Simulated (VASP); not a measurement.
# TcB under changes of volume

One of the cells (10.857 Å³/atom); the others are scaled copies at fixed shape and fractional positions:

```xyz
4
Lattice="2.8945 0.0000 0.0000 -1.4472 2.5067 0.0000 0.0000 0.0000 5.9852" Properties=species:S:1:pos:R:3 pbc="T T T"
Tc    0.0000    0.0000    2.9926
Tc    0.0000    0.0000    0.0000
B     0.0000    1.6711    1.4963
B     1.4472    0.8356    4.4889
```

The cell comes from a database or a generator and needn't be the stable form of this composition.

| Quantity | Value |
| --- | --- |
| Program | VASP 6.6.1 |
| Functional | PBE |
| Potentials or basis | VASP PAW PBE potentials, release 64 (Tc_pv, B) |
| Cutoff | 520 eV |
| k mesh | 11 × 11 × 5 |
| Occupations | fermi-dirac, width 0.05 eV |
| Spin | no spin polarisation |

```tsv
volume (Å³/atom)	energy over the lowest point (meV/atom)	pressure (GPa)
10.005	30.03	18.8
10.218	10.14	11.1
10.431	0.00	4.1
10.857	5.09	-7.7
11.069	18.63	-12.8
11.282	?	?
```

What does the run at 11.282 Å³/atom give?

Energy over the lowest point 38.51 meV/atom; pressure -17.3 GPa.

Worked out: A Birch-Murnaghan fit of order 3 (a polynomial in V^(-2/3)) to the other rows has its minimum at 10.57 Å³/atom with B0 = V·E''(V) = 305 GPa and B' = 4.2 at fixed shape and positions, which overstates the stiffness. It gives 38.63 meV/atom at 11.282 Å³/atom, against the run's 38.51, and -dE/dV = -17.3 GPa, against -17.3.

Energies are extrapolated to zero smearing.

Run times: 6 timed runs behind this (PBE equation of state; inputs of 4 atoms) needed 24 to 38 s of wall time each (median 34 s), on one MPI rank of Intel Xeon Platinum 8488C (Sapphire Rapids). Launch command: `mpirun -np 1 vasp_std > vasp.out`. The hosts were shared, so the times are rough.
